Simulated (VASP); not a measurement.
# A VASP study of SbAs (PBEsol): structure first, properties next, part 2 of 4

What structure does SbAs take at this level, and what are its properties? The start is a computed cell from the Materials Project.

VASP 6.6.1; PBEsol; plane waves and PAW (Sb, As).

So far. Step 3 (Full relaxation (PBEsol)): It ends with a largest force of 0.004 eV/Å and a pressure of -0.01 GPa. The relaxed cell has a = 4.069, c = 10.474 Å (conventional setting).

### Step 4. Second relaxation

The basis stayed that of the start cell while the cell moved. A rerun from the cell reached resets it; the error of the finite cutoff stays.

INCAR

```
SYSTEM = SbAs
PREC = Accurate
ENCUT = 400
EDIFF = 1E-06
NELM = 100
ISMEAR = 0
SIGMA = 0.05
LREAL = .FALSE.
ALGO = Normal
GGA = PS
NBANDS = 11
LORBIT = 11
LWAVE = .FALSE.
LCHARG = .FALSE.
KPAR = 2
IBRION = 2
NSW = 60
ISIF = 3
EDIFFG = -0.01
```

POSCAR

```
SbAs
1.0
    2.0343856291      1.1745530906      3.4912334031
   -2.0343856291      1.1745530906      3.4912334031
    0.0000000000     -2.3491061811      3.4912334031
Sb As
1 1
Direct
    0.2338883674      0.2338883674      0.2338883674
    0.7661096326      0.7661096326      0.7661096326
```

KPOINTS

```
Automatic mesh
0
Gamma
7 7 7
0 0 0
```

Potentials, in the order of the species: Sb and As (PBE family, release 64).

Command:

```
mpirun -np 2 vasp_std
```

Output:

```text
[... set-up lines as in an earlier step ...]
 entering main loop
       N       E                     dE             d eps       ncg     rms          rms(c)
DAV:   1     0.287569215684E+02    0.28757E+02   -0.33363E+03   968   0.593E+02
DAV:   2    -0.811756852353E+01   -0.36874E+02   -0.35864E+02  1369   0.108E+02
DAV:   3    -0.977575869712E+01   -0.16582E+01   -0.16530E+01  1169   0.255E+01
DAV:   4    -0.978784645430E+01   -0.12088E-01   -0.12086E-01  1110   0.257E+00
DAV:   5    -0.978795395934E+01   -0.10751E-03   -0.10751E-03  1108   0.261E-01    0.312E+00
DAV:   6    -0.972475421437E+01    0.63200E-01   -0.21367E-01  1022   0.161E+00    0.189E+00
DAV:   7    -0.971928224796E+01    0.54720E-02   -0.29113E-02  1121   0.836E-01    0.656E-01
DAV:   8    -0.971795681319E+01    0.13254E-02   -0.34209E-03  1013   0.282E-01    0.817E-02
DAV:   9    -0.971793849932E+01    0.18314E-04   -0.50244E-04  1058   0.121E-01    0.453E-02
DAV:  10    -0.971793908453E+01   -0.58521E-06   -0.24363E-05  1127   0.319E-02    0.214E-02
DAV:  11    -0.971793811880E+01    0.96574E-06   -0.14646E-05  1043   0.155E-02    0.367E-03
DAV:  12    -0.971793797058E+01    0.14821E-06   -0.10684E-06   538   0.639E-03
   1 F= -.97179380E+01 E0= -.97179380E+01  d E =-.971794E+01
 curvature:   0.00 expect dE= 0.000E+00 dE for cont linesearch  0.000E+00
 trial: gam= 0.00000 g(F)=  0.137E-05 g(S)=  0.158E-05 ort = 0.000E+00 (trialstep = 0.100E+01)
 search vector abs. value=  0.295E-05
 reached required accuracy - stopping structural energy minimisation
```

Elapsed: 16 s, on 2 MPI ranks of AMD EPYC 7R43, shared host; peak memory 0.25 GiB; 30 s of CPU time.

From OUTCAR (step 4):

```text
  LATTYP: Found a trigonal (rhomboedric) cell.
 ALAT       =     4.2079698817
 COS(alpha) =     0.5325326224

The static configuration has the point symmetry C_3v.

 Found     44 irreducible k-points:

   dimension x,y,z NGX =    28 NGY =   28 NGZ =   28
   dimension x,y,z NGXF=    56 NGYF=   56 NGZF=   56

   ENCUT  =  400.0 eV  29.40 Ry    5.42 a.u.   6.86  6.86  6.86*2*pi/ulx,y,z

   NELECT =      10.0000    total number of electrons

 E-fermi :   6.6027

 k-point     1 :       0.0000    0.0000    0.0000
  band No.  band energies     occupation
      1      -7.2122      2.00000
      2       1.5391      2.00000
      3       4.5867      2.00000
      4       4.7147      2.00000
      5       4.7147      2.00000
      6       9.1330      0.00000
      7       9.8358      0.00000
      8       9.8358      0.00000
      9      12.2650      0.00000
     10      12.2650      0.00000
    ...

 k-point     2 :       0.1429    0.0000    0.0000
  band No.  band energies     occupation
      1      -6.9693      2.00000
      2       0.5465      2.00000
      3       4.5977      2.00000
      4       4.6674      2.00000
      5       5.1387      2.00000
      6       8.8633      0.00000
      7       9.2051      0.00000
      8       9.2299      0.00000
      9      11.6918      0.00000
     10      12.3188      0.00000
    ...

  Total       -0.0022297     -0.0022297     -0.0074587      0.0000000     -0.0000000      0.0000000
  in kB       -0.0713715     -0.0713715     -0.2387476      0.0000000     -0.0000000      0.0000000
  external PRESSURE =      -0.1271636 kB  Pullay stress =       0.0000000 kB

 POSITION                                       TOTAL-FORCE (eV/Angst)
 -----------------------------------------------------------------------------------
      0.00000      0.00000      2.44968         0.000000      0.000000      0.003765
      0.00000      0.00000      8.02400         0.000000     -0.000000     -0.003765
 -----------------------------------------------------------------------------------
    total drift:                               -0.000000     -0.000000      0.000060

  FREE ENERGIE OF THE ION-ELECTRON SYSTEM (eV)
  ---------------------------------------------------
  free  energy   TOTEN  =        -9.7179379706 eV

  energy  without entropy=       -9.7179379703  energy(sigma->0) =       -9.71793797

 total charge
# of ion       s       p       d       tot
------------------------------------------
    1        1.229   1.096   0.046   2.371
    2        1.297   1.378   0.038   2.712
--------------------------------------------------
tot          2.526   2.474   0.084   5.084

[... 5 parts as in an earlier step ...]

[... 6 further parts left out ...]
```

Little changed from the start: no atom moved by 0.005 Å and no cell edge by 0.1 %.

Numbers from this step:

```
pressure                        : -0.01272 GPa
SCF cycles over all ionic steps : 12
```

It ends with a largest force of 0.004 eV/Å and a pressure of -0.01 GPa. The volume moved by under 0.01 %: the run met its threshold at the first step.

### Step 5. Density, ELF and potential (PBEsol)

A single point on the relaxed cell gives a clean self-consistent state, with density, ELF and potential written out.

Changes to INCAR since step 4:

```diff
@@ -13,7 +13,5 @@
 LWAVE = .FALSE.
-LCHARG = .FALSE.
-KPAR = 2
-IBRION = 2
-NSW = 60
-ISIF = 3
-EDIFFG = -0.01
+LCHARG = .TRUE.
+ISIF = 2
+LELF = .TRUE.
+LVHAR = .TRUE.
```

POSCAR is that of step 4.

KPOINTS is that of step 4.

Command:

```
mpirun -np 2 vasp_std
```

Output:

```text
[banner, memory and clock lines left out]
running    2 mpi-ranks, on    1 nodes
 distrk:  each k-point on    2 cores,    1 groups
 distr:  one band on    1 cores,    2 groups

 POSCAR found type information on POSCAR SbAs
 POSCAR found :  2 types and       2 ions
 [... a notice as in an earlier step ...]

 LDA part: xc-table for (Slater+PW92), standard interpolation
|                                                                             |
|           W    W    AA    RRRRR   N    N  II  N    N   GGGG   !!!           |
|           W    W   A  A   R    R  NN   N  II  NN   N  G    G  !!!           |
|           W    W  A    A  R    R  N N  N  II  N N  N  G       !!!           |
|           W WW W  AAAAAA  RRRRR   N  N N  II  N  N N  G  GGG   !            |
|           WW  WW  A    A  R   R   N   NN  II  N   NN  G    G                |
|           W    W  A    A  R    R  N    N  II  N    N   GGGG   !!!           |
|                                                                             |
|     The number of bands has been changed from the values supplied in        |
|     The orbitals not found in the WAVECAR file will be initialized with     |
|     random numbers, which is usually adequate. For correlated               |
|     calculations, however, you should redo the groundstate calculation.     |
|     I found NBANDS = 11. Now, NBANDS = 12.                                  |
|                                                                             |

 POSCAR, INCAR and KPOINTS ok, starting setup
 FFT: planning ... GRIDC
 FFT: planning ... GRID_SOFT
 FFT: planning ... GRID
 WAVECAR not read
 entering main loop
       N       E                     dE             d eps       ncg     rms          rms(c)
DAV:   1     0.258765735325E+02    0.25877E+02   -0.33457E+03  1056   0.546E+02
DAV:   2    -0.819711539116E+01   -0.34074E+02   -0.32831E+02  1460   0.981E+01
DAV:   3    -0.977715284554E+01   -0.15800E+01   -0.15752E+01  1304   0.230E+01
DAV:   4    -0.978785927315E+01   -0.10706E-01   -0.10706E-01  1212   0.232E+00
DAV:   5    -0.978795413720E+01   -0.94864E-04   -0.94863E-04  1332   0.229E-01    0.312E+00
DAV:   6    -0.972479751417E+01    0.63157E-01   -0.20864E-01  1156   0.147E+00    0.189E+00
DAV:   7    -0.971926998929E+01    0.55275E-02   -0.28055E-02  1316   0.762E-01    0.661E-01
DAV:   8    -0.971795302589E+01    0.13170E-02   -0.32505E-03  1132   0.259E-01    0.760E-02
DAV:   9    -0.971793848087E+01    0.14545E-04   -0.47221E-04  1244   0.109E-01    0.447E-02
DAV:  10    -0.971793911053E+01   -0.62966E-06   -0.23210E-05  1312   0.291E-02    0.209E-02
DAV:  11    -0.971793803660E+01    0.10739E-05   -0.13263E-05  1240   0.138E-02    0.355E-03
DAV:  12    -0.971793798142E+01    0.55178E-07   -0.92124E-07   668   0.558E-03
   1 F= -.97179380E+01 E0= -.97179380E+01  d E =-.280402E-09
```

It took 19 s on 2 MPI ranks; peak memory 0.22 GiB; 36 s of CPU time.

OUTCAR, selected parts (step 5):

```text
   k-points           NKPTS =     44   k-points in BZ     NKDIM =     44   number of bands    NBANDS=     12

   NELECT =      10.0000    total number of electrons

 E-fermi :   6.6025

 k-point     4 :       0.4286    0.0000    0.0000
  band No.  band energies     occupation
      1      -5.2023      2.00000
      2      -3.0557      2.00000
      3       4.6051      2.00000
      4       4.7635      2.00000
      5       6.0469      2.00000
      6       6.7968      0.00000
      7       7.2967      0.00000
      8       7.3658      0.00000
      9      14.2473      0.00000
     10      15.3590      0.00000
    ...

  Total       -0.0022700     -0.0022700     -0.0074815      0.0000000     -0.0000000      0.0000000
  in kB       -0.0726611     -0.0726611     -0.2394769      0.0000000     -0.0000000      0.0000000
  external PRESSURE =      -0.1282663 kB  Pullay stress =       0.0000000 kB

 POSITION                                       TOTAL-FORCE (eV/Angst)
 -----------------------------------------------------------------------------------
      0.00000      0.00000      2.44968         0.000000      0.000000      0.003766
      0.00000      0.00000      8.02400         0.000000     -0.000000     -0.003766
 -----------------------------------------------------------------------------------
    total drift:                                0.000000     -0.000000      0.000049

  FREE ENERGIE OF THE ION-ELECTRON SYSTEM (eV)
  ---------------------------------------------------
  free  energy   TOTEN  =        -9.7179379814 eV

  energy  without entropy=       -9.7179379811  energy(sigma->0) =       -9.71793798

[... 13 parts as in an earlier step ...]

[... 3 further parts left out ...]
```

Numbers from this step:

```
SCF cycles : 12
bands      : 12
pressure   : -0.01283 GPa
```

Valence electrons inside each PAW sphere by angular momentum. Sphere charges, by row:

```csv
atom,s (e),p (e),d (e),tot (e)
Sb1,1.229,1.096,0.046,2.371
As2,1.297,1.378,0.038,2.712
```

ELF in the ac plane of the conventional cell at fractional y = 0.000, with atoms of Sb and As within 0.2 Å of it. It is the smooth field of the valence electrons, not physical close to the nuclei.

Ten even steps from '_' (0.03) to '@' (0.87), each cell a mean:
```
______..::--======--..______
....::::--++****++==--::....
++++++==++********++++==++++
%%%%####**++++++++++**####%%
%%%%%%%%**==----==++##%%%%%%
##%%@@%%**==....::++%%@@%%%%
@@@@@@%%**::..__..==##@@@@@@
@@@@@@**==::....::::++##@@@@
##**++--::--==++==--::==++##
::......--++####**==::....::
______::==**##%%##++--..____
______::==##%%%%##**--..____
______::++**%%%%##**--..____
____..::==**######++--..____
--::::::--++**##**==--::::--
%%##**==----====------==**%%
@@@@@@##==::......::++%%@@@@
%%%%@@%%**::..__..==##@@@@%%
**##@@%%**==::..::++%%@@%%##
%%%%%%%%**++======++##%%%%%%
######******************####
------==++**####**++==------
____..::--++******==--....__
______..::--======--..______
```
Columns run along a (4.1 Å), rows up along c (10.5 Å), edges of the conventional cell, whose origin can differ from the input's. Atoms in or near the plane, at fractional coordinates: Sb at (0.00, 0.77), As at (0.00, 0.23).

Valence density in the ac plane of the conventional cell at fractional y = 0.000, with atoms of Sb and As within 0.2 Å of it. It is the smooth field of the valence electrons, not physical close to the nuclei.

Values in e/Å³, 24 rows by 14 columns, each cell a mean:
```
 0.04  0.04  0.05  0.07  0.11  0.15  0.19  0.20  0.17  0.13  0.09  0.06  0.05  0.04
 0.08  0.08  0.09  0.11  0.14  0.18  0.22  0.23  0.21  0.17  0.12  0.10  0.08  0.08
 0.19  0.19  0.18  0.18  0.19  0.21  0.23  0.24  0.23  0.20  0.18  0.18  0.18  0.19
 0.31  0.32  0.32  0.28  0.23  0.21  0.20  0.19  0.20  0.21  0.25  0.30  0.32  0.32
 0.03  0.18  0.33  0.34  0.25  0.18  0.14  0.13  0.15  0.20  0.29  0.36  0.28  0.10
-0.27 -0.01  0.28  0.35  0.23  0.14  0.10  0.09  0.11  0.17  0.29  0.35  0.18 -0.14
 0.11  0.24  0.36  0.32  0.19  0.12  0.08  0.07  0.09  0.14  0.24  0.35  0.33  0.18
 0.37  0.35  0.30  0.22  0.14  0.11  0.09  0.09  0.10  0.12  0.17  0.25  0.33  0.36
 0.19  0.18  0.15  0.13  0.13  0.13  0.15  0.15  0.14  0.13  0.13  0.14  0.17  0.19
 0.08  0.08  0.08  0.10  0.14  0.19  0.23  0.25  0.22  0.17  0.12  0.09  0.08  0.08
 0.04  0.05  0.06  0.10  0.16  0.24  0.32  0.34  0.29  0.21  0.13  0.08  0.05  0.04
 0.03  0.04  0.06  0.10  0.18  0.27  0.35  0.37  0.32  0.23  0.14  0.08  0.05  0.04
 0.04  0.04  0.06  0.10  0.17  0.25  0.32  0.34  0.30  0.22  0.14  0.08  0.05  0.04
 0.05  0.05  0.07  0.10  0.16  0.22  0.27  0.28  0.25  0.19  0.13  0.09  0.06  0.05
 0.10  0.10  0.10  0.11  0.13  0.17  0.20  0.21  0.19  0.15  0.12  0.10  0.10  0.10
 0.29  0.26  0.20  0.15  0.13  0.12  0.13  0.13  0.12  0.12  0.14  0.17  0.22  0.27
 0.56  0.53  0.43  0.27  0.16  0.11  0.09  0.08  0.09  0.12  0.20  0.33  0.48  0.55
 0.14  0.39  0.55  0.41  0.22  0.12  0.08  0.07  0.09  0.15  0.29  0.50  0.52  0.27
-0.11  0.25  0.55  0.46  0.26  0.15  0.11  0.10  0.12  0.19  0.34  0.53  0.47  0.07
 0.45  0.52  0.52  0.38  0.25  0.19  0.16  0.15  0.17  0.21  0.30  0.45  0.54  0.49
 0.37  0.35  0.30  0.25  0.22  0.21  0.21  0.21  0.21  0.21  0.23  0.27  0.32  0.36
 0.14  0.14  0.14  0.15  0.17  0.20  0.23  0.23  0.22  0.19  0.16  0.14  0.14  0.14
 0.05  0.06  0.07  0.09  0.13  0.17  0.21  0.22  0.20  0.16  0.11  0.08  0.06  0.06
 0.03  0.04  0.05  0.07  0.11  0.15  0.18  0.19  0.17  0.13  0.09  0.06  0.04  0.03
```
Columns run along a (4.1 Å), rows up along c (10.5 Å), edges of the conventional cell, whose origin can differ from the input's. Atoms in or near the plane, at fractional coordinates: Sb at (0.00, 0.77), As at (0.00, 0.23).

Electrostatic potential energy in the ac plane of the conventional cell at fractional y = 0.000, with atoms of Sb and As within 0.2 Å of it. With pseudopotentials it is smooth inside the atoms' cores, unlike the true potential.

Ten even steps from '_' (-65 eV) to '@' (3 eV), each cell a mean:
```
@@@@@@@@@@@@@@@@@@@@@@@@@@@@
@@@@@@@@@@@@@@@@@@@@@@@@@@@@
%%@@@@@@@@@@@@@@@@@@@@@@@@@@
--++##%%@@@@@@@@@@@@@@%%**==
____::##@@@@@@@@@@@@%%++..__
______++%%@@@@@@@@@@%%--____
____--##@@@@@@@@@@@@%%++..__
++**%%@@@@@@@@@@@@@@@@%%##++
@@@@@@@@@@@@@@@@@@@@@@@@@@@@
@@@@@@@@@@@@@@@@@@@@@@@@@@@@
@@@@@@@@@@@@@@@@@@@@@@@@@@@@
@@@@@@@@@@@@@@@@@@@@@@@@@@@@
@@@@@@@@@@@@%%%%%%@@@@@@@@@@
@@@@@@@@@@@@%%%%%%@@@@@@@@@@
@@@@@@@@@@@@@@@@@@@@@@@@@@@@
@@@@@@@@@@@@@@@@@@@@@@@@@@@@
==++##@@@@@@@@@@@@@@@@%%##++
++--==%%@@@@@@@@@@@@@@**--==
##==--##@@@@@@@@@@@@%%++--++
----**%%@@@@@@@@@@@@@@##++--
##%%@@@@@@@@%%%%@@@@@@@@%%%%
@@@@@@@@@@@@%%%%%%@@@@@@@@@@
@@@@@@@@@@@@@@@@@@@@@@@@@@@@
@@@@@@@@@@@@@@@@@@@@@@@@@@@@
```
Columns run along a (4.1 Å; values clipped at the 3rd and 97th percentile), rows up along c (10.5 Å), edges of the conventional cell, whose origin can differ from the input's. Atoms in or near the plane, at fractional coordinates: Sb at (0.00, 0.77), As at (0.00, 0.23).

In this run the pressure is -0.01 GPa, small enough to go on.

[end of part 2 of 4]

[Lines on the potential files, build, host, timing and source positions are cut from VASP's logs without a mark.]

[Logs are printed without paths, hosts, clocks, repeated set-up lines and the standing remarks that a program may print on its own settings, such as how far it seeks lower states.]

[Hosts, paths, dates, database ids (printed as entryN), source tags and the programs' standing remarks are cut or masked in the printed files.]

[A measured line is paired with the nearest computed mode of its activity, which favours agreement.]

[In band tables of VASP the shares of atoms and orbitals are scaled to a sum of 1 inside the atoms' spheres.]
